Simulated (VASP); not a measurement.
# LaSi2Ir2 (P4/nmm) in VASP: single point with PBEsol+D3(BJ)

Aim: the single point of LaSi2Ir2 with PBEsol+D3(BJ).

Program: VASP 6.6.1. These are calculated values, not measurements. Logs are shortened: lines on timing, memory, paths and dates and some standing lists are left out, and cuts for length are marked.

**1. The cell of the first run**

Symmetry: P4/nmm, No. 129, tetragonal system. Conventional cell: a = 4.134 Å, b = 4.134 Å, c = 9.825 Å, α = 90.00°, β = 90.00°, γ = 90.00°. La (site symmetry 4mm) has 9 Ir at 3.14 to 3.65 Å and 9 Si at 3.17 to 3.78 Å and 4 La at 4.13 Å within 4.2 Å. Within 3.2 Å of Si (site symmetry 4mm) lie 5 Ir at 2.40 to 2.42 Å and 4 La at 3.18 Å. Si (site symmetry -4m2) has 4 Ir at 2.42 Å and 4 Si at 2.92 Å and 4 La at 3.17 Å within 3.2 Å. Within 3.2 Å of Ir (site symmetry 4mm) lie 5 Si at 2.40 to 2.42 Å and 4 La at 3.14 Å. Within 3.3 Å of Ir (site symmetry -4m2) lie 4 Si at 2.42 Å and 4 Ir at 2.92 Å and 4 La at 3.25 Å.

**2. Single point, PBEsol+D3(BJ)**

Contents of INCAR:

```
PREC = Accurate
ENCUT = 520
EDIFF = 1E-6
ISMEAR = 0
SIGMA = 0.1
LREAL = False
LASPH = True
NELM = 100
ALGO = Fast
ISIF = 2
LWAVE = False
LCHARG = False
GGA = PS
IVDW = 12
NBANDS = 48
```

Contents of KPOINTS:

```
regular mesh
0
Gamma
  8 8 4
```

Contents of POSCAR:

```
LaSi2Ir2
1.0
    4.1339674297      0.0000000000      0.0000000000
    0.0000000000      4.1339674297      0.0000000000
    0.0000000000      0.0000000000      9.8247990097
La Si Ir
2 4 4
Direct
    0.0000000000      0.5000000000      0.2557131070
    0.5000000000      0.0000000000      0.7442868930
    0.5000000000      0.0000000000      0.1285953798
    0.0000000000      0.5000000000      0.8714046202
    0.5000000000      0.5000000000      0.5000000000
    0.0000000000      0.0000000000      0.5000000000
    0.5000000000      0.0000000000      0.3726016426
    0.0000000000      0.5000000000      0.6273983574
    0.5000000000      0.5000000000      0.0000000000
    0.0000000000      0.0000000000      0.0000000000
```

Potentials or basis: VASP PAW PBE potentials, release 64 (La, Si, Ir).

On the command line:

```bash
$ cat potpaw_PBE.64/La/POTCAR potpaw_PBE.64/Si/POTCAR potpaw_PBE.64/Ir/POTCAR > POTCAR
$ mpirun -np 1 vasp_std > vasp.out
```

OUTCAR:

```text
PREC = Accurate
   ENCUT = 520
   EDIFF = 1E-6
   ISMEAR = 0
   LREAL = False
   LASPH = True
   NELM = 100
   ISIF = 2
   GGA = PS
   IVDW = 12
 IVDW          = 12

 ion  position               nearest neighbor table
   1  0.000  0.500  0.256-   7 3.14   7 3.14   7 3.14   7 3.14   6 3.17   5 3.17   5 3.17   6 3.17
                             3 3.18   3 3.18   3 3.18   3 3.18  10 3.25   9 3.25  10 3.25   9 3.25
   2  0.500  0.000  0.744-   8 3.14   8 3.14   8 3.14   8 3.14   6 3.17   6 3.17   5 3.17   5 3.17
                             4 3.18   4 3.18   4 3.18   4 3.18   9 3.25  10 3.25  10 3.25   9 3.25
   3  0.500  0.000  0.129-   7 2.40   9 2.42  10 2.42   9 2.42  10 2.42   1 3.18   1 3.18   1 3.18
                             1 3.18
   4  0.000  0.500  0.871-   8 2.40   9 2.42  10 2.42  10 2.42   9 2.42   2 3.18   2 3.18   2 3.18
                             2 3.18
   5  0.500  0.500  0.500-   7 2.42   8 2.42   7 2.42   8 2.42   6 2.92   6 2.92   6 2.92   6 2.92
                             1 3.17   2 3.17   2 3.17   1 3.17
   6  0.000  0.000  0.500-   7 2.42   8 2.42   8 2.42   7 2.42   5 2.92   5 2.92   5 2.92   5 2.92
                             2 3.17   1 3.17   2 3.17   1 3.17
   7  0.500  0.000  0.373-   3 2.40   5 2.42   6 2.42   5 2.42   6 2.42   1 3.14   1 3.14   1 3.14
                             1 3.14
   8  0.000  0.500  0.627-   4 2.40   5 2.42   6 2.42   6 2.42   5 2.42   2 3.14   2 3.14   2 3.14
                             2 3.14
   9  0.500  0.500  0.000-   3 2.42   4 2.42   3 2.42   4 2.42  10 2.92  10 2.92  10 2.92  10 2.92
                             1 3.25   2 3.25   2 3.25   1 3.25
  10  0.000  0.000  0.000-   3 2.42   4 2.42   4 2.42   3 2.42   9 2.92   9 2.92   9 2.92   9 2.92
                             2 3.25   1 3.25   2 3.25   1 3.25

  LATTYP: Found a simple tetragonal cell.
 ALAT       =     4.1339674297
 C/A-ratio  =     2.3766029067

  Lattice vectors:

 A1 = (   4.1339674297,   0.0000000000,   0.0000000000)
 A2 = (   0.0000000000,   4.1339674297,   0.0000000000)
 A3 = (   0.0000000000,   0.0000000000,   9.8247990097)

Analysis of symmetry for initial positions (statically):
=====================================================================
 Subroutine PRICEL returns:
 Original cell was already a primitive cell.

 Routine SETGRP: Setting up the symmetry group for a
 simple tetragonal supercell.

 Subroutine GETGRP returns: Found 16 space group operations
 (whereof  8 operations were pure point group operations)
 out of a pool of 16 trial point group operations.

The static configuration has the point symmetry D_2d.
 The point group associated with its full space group is D_4h.

Analysis of symmetry for dynamics (positions and initial velocities):
=====================================================================
 Subroutine PRICEL returns:
 Original cell was already a primitive cell.
[... 142 lines left out ...]
   IALGO  =     68    algorithm
   IMIX   =      4    mixing-type and parameters
     AMIX     =   0.40;   BMIX     =  1.00
     AMIX_MAG =   1.60;   BMIX_MAG =  1.00
  volume/ion in A,a.u.               =      16.79       113.31
  Fermi-wavevector in a.u.,A,eV,Ry     =   1.245851  2.354317 21.118215  1.552145
  Thomas-Fermi vector in A             =   2.380055
   LORBIT       =      0    0 simple, 1 ext, 2 COOP (PROOUT), +10 PAW based schemes
   GGA     = PS    functional components
   LHFCALC =     F    Hartree Fock is set to
   AEXX    =    0.0000 exact exchange contribution
   IVDW    =    12    specifies the selected vdW correction
   LEPSILON=     F    determine dielectric tensor
   LRPA    =     F    only Hartree local field effects (RPA)
 non-spin polarized calculation
 RMM-DIIS sequential band-by-band and
 Gauss-broadening in eV      SIGMA  =   0.10
  energy-cutoff  :      520.00
  volume of cell :      167.90
 maximum number of plane-waves:      4564
 NGX is ok and might be reduce to    32
   NGX = 15   NGY = 15   NGZ = 37

 number of electron      73.9999997 magnetization

 Free energy of the ion-electron system (eV)
  ---------------------------------------------------
  ext. energy  EPLUGINS =         0.00000000
  ---------------------------------------------------
  free energy    TOTEN  =       -83.50062465 eV

  energy without entropy =      -83.46588376  energy(sigma->0) =      -83.48325420

 E-fermi :   9.9812     XC(G=0): -12.0917

 val. band max:        9.9740701210   @ k =   0.5000   0.1250   0.2500
 cond. band min:       9.9902128020   @ k =   0.5000   0.2500   0.0000
 fundamental gap:      0.0161426810
 Fermi energy:         9.9811930048

 k-point     1 :       0.0000    0.0000    0.0000
  band No.  band energies     occupation
      1     -21.7259      2.00000
      2     -21.7212      2.00000
      3      -6.0943      2.00000
      4      -5.8306      2.00000
      5      -5.4847      2.00000
      6      -5.4847      2.00000
[... 1213 lines left out ...]
     47      13.1996      0.00000
     48      13.2258      0.00000

 [... further k-points ...]

------------------------ aborting loop because EDIFF is reached ----------------------------------------

 Edisp (eV)   -5.62576

 E8    (eV) :    -3.9418

  FORCE on cell =-STRESS in cart. coord.  units (eV):
  Direction    XX          YY          ZZ          XY          YZ          ZX
  --------------------------------------------------------------------------------------
  -------------------------------------------------------------------------------------
  Total       0.39118     0.39118     0.30392     0.00000     0.00000     0.00000
  in kB       3.73275     3.73275     2.90013     0.00000     0.00000     0.00000
  external pressure =        3.46 kB  Pullay stress =        0.00 kB

 VOLUME and BASIS-vectors are now :
 -----------------------------------------------------------------------------
  energy-cutoff  :      520.00
  volume of cell :      167.90
      direct lattice vectors                 reciprocal lattice vectors
     4.133967430  0.000000000  0.000000000     0.241898374  0.000000000  0.000000000
     0.000000000  4.133967430  0.000000000     0.000000000  0.241898374  0.000000000
     0.000000000  0.000000000  9.824799010     0.000000000  0.000000000  0.101783253

 POSITION                                       TOTAL-FORCE (eV/Angst)
 -----------------------------------------------------------------------------------
      0.00000      2.06698      2.51233         0.000000      0.000000     -0.008319
      2.06698      0.00000      7.31247         0.000000      0.000000      0.008319
      2.06698      0.00000      1.26342         0.000000      0.000000      0.037265
      0.00000      2.06698      8.56138         0.000000      0.000000     -0.037265
      2.06698      2.06698      4.91240         0.000000     -0.000000      0.000000
      0.00000      0.00000      4.91240         0.000000      0.000000      0.000000
      2.06698      0.00000      3.66074        -0.000000      0.000000     -0.046360
      0.00000      2.06698      6.16406        -0.000000      0.000000      0.046360
      2.06698      2.06698      0.00000         0.000000     -0.000000      0.000000
      0.00000      0.00000      0.00000         0.000000      0.000000      0.000000
 -----------------------------------------------------------------------------------
    total drift:                                0.000000     -0.000000     -0.000000

  FREE ENERGIE OF THE ION-ELECTRON SYSTEM (eV)
  ---------------------------------------------------
  free  energy   TOTEN  =       -89.1263800186 eV

  energy  without entropy=      -89.0916391299  energy(sigma->0) =      -89.10900957
```

stdout:

```text
POSCAR found type information on POSCAR LaSiIr
 POSCAR found :  3 types and      10 ions
 scaLAPACK will be used
 -----------------------------------------------------------------------------
|                                                                             |
|                                                                             |
[... 109 lines left out ...]
WARNING in EDDRMM: call to ZHEGV failed, returncode =   6  3     25
WARNING in EDDRMM: call to ZHEGV failed, returncode =   8  4      1
WARNING in EDDRMM: call to ZHEGV failed, returncode =   8  4      2
WARNING in EDDRMM: call to ZHEGV failed, returncode =   8  4      1
WARNING in EDDRMM: call to ZHEGV failed, returncode =   8  4      2
WARNING in EDDRMM: call to ZHEGV failed, returncode =   6  3     34
WARNING in EDDRMM: call to ZHEGV failed, returncode =   8  4     29
WARNING in EDDRMM: call to ZHE
```

Wall time 18 min (1 thread of AMD EPYC 9R45 (Zen 5), shared host); peak memory 0.49 GiB.

What came out:

- Free energy: -89.1264 eV
- Pressure: 0.3 GPa
- Largest force: 0.046 eV/Å
- Band gap on the k mesh: zero (bands 37 and 38 overlap by 1.81 eV)
- Dispersion energy per atom: -0.563 eV

Forces on the atoms (eV/Å):
```
La   0.000  0.000 -0.008
La   0.000  0.000  0.008
Si   0.000  0.000  0.037
Si   0.000  0.000 -0.037
Si   0.000  0.000  0.000
Si   0.000  0.000  0.000
Ir   0.000  0.000 -0.046
Ir   0.000  0.000  0.046
Ir   0.000  0.000  0.000
Ir   0.000  0.000  0.000
```

Caveat: the PAW data sets were made with another functional, which shifts forces and pressure a little; spin-orbit coupling is left out, which moves the levels of the heavy elements.
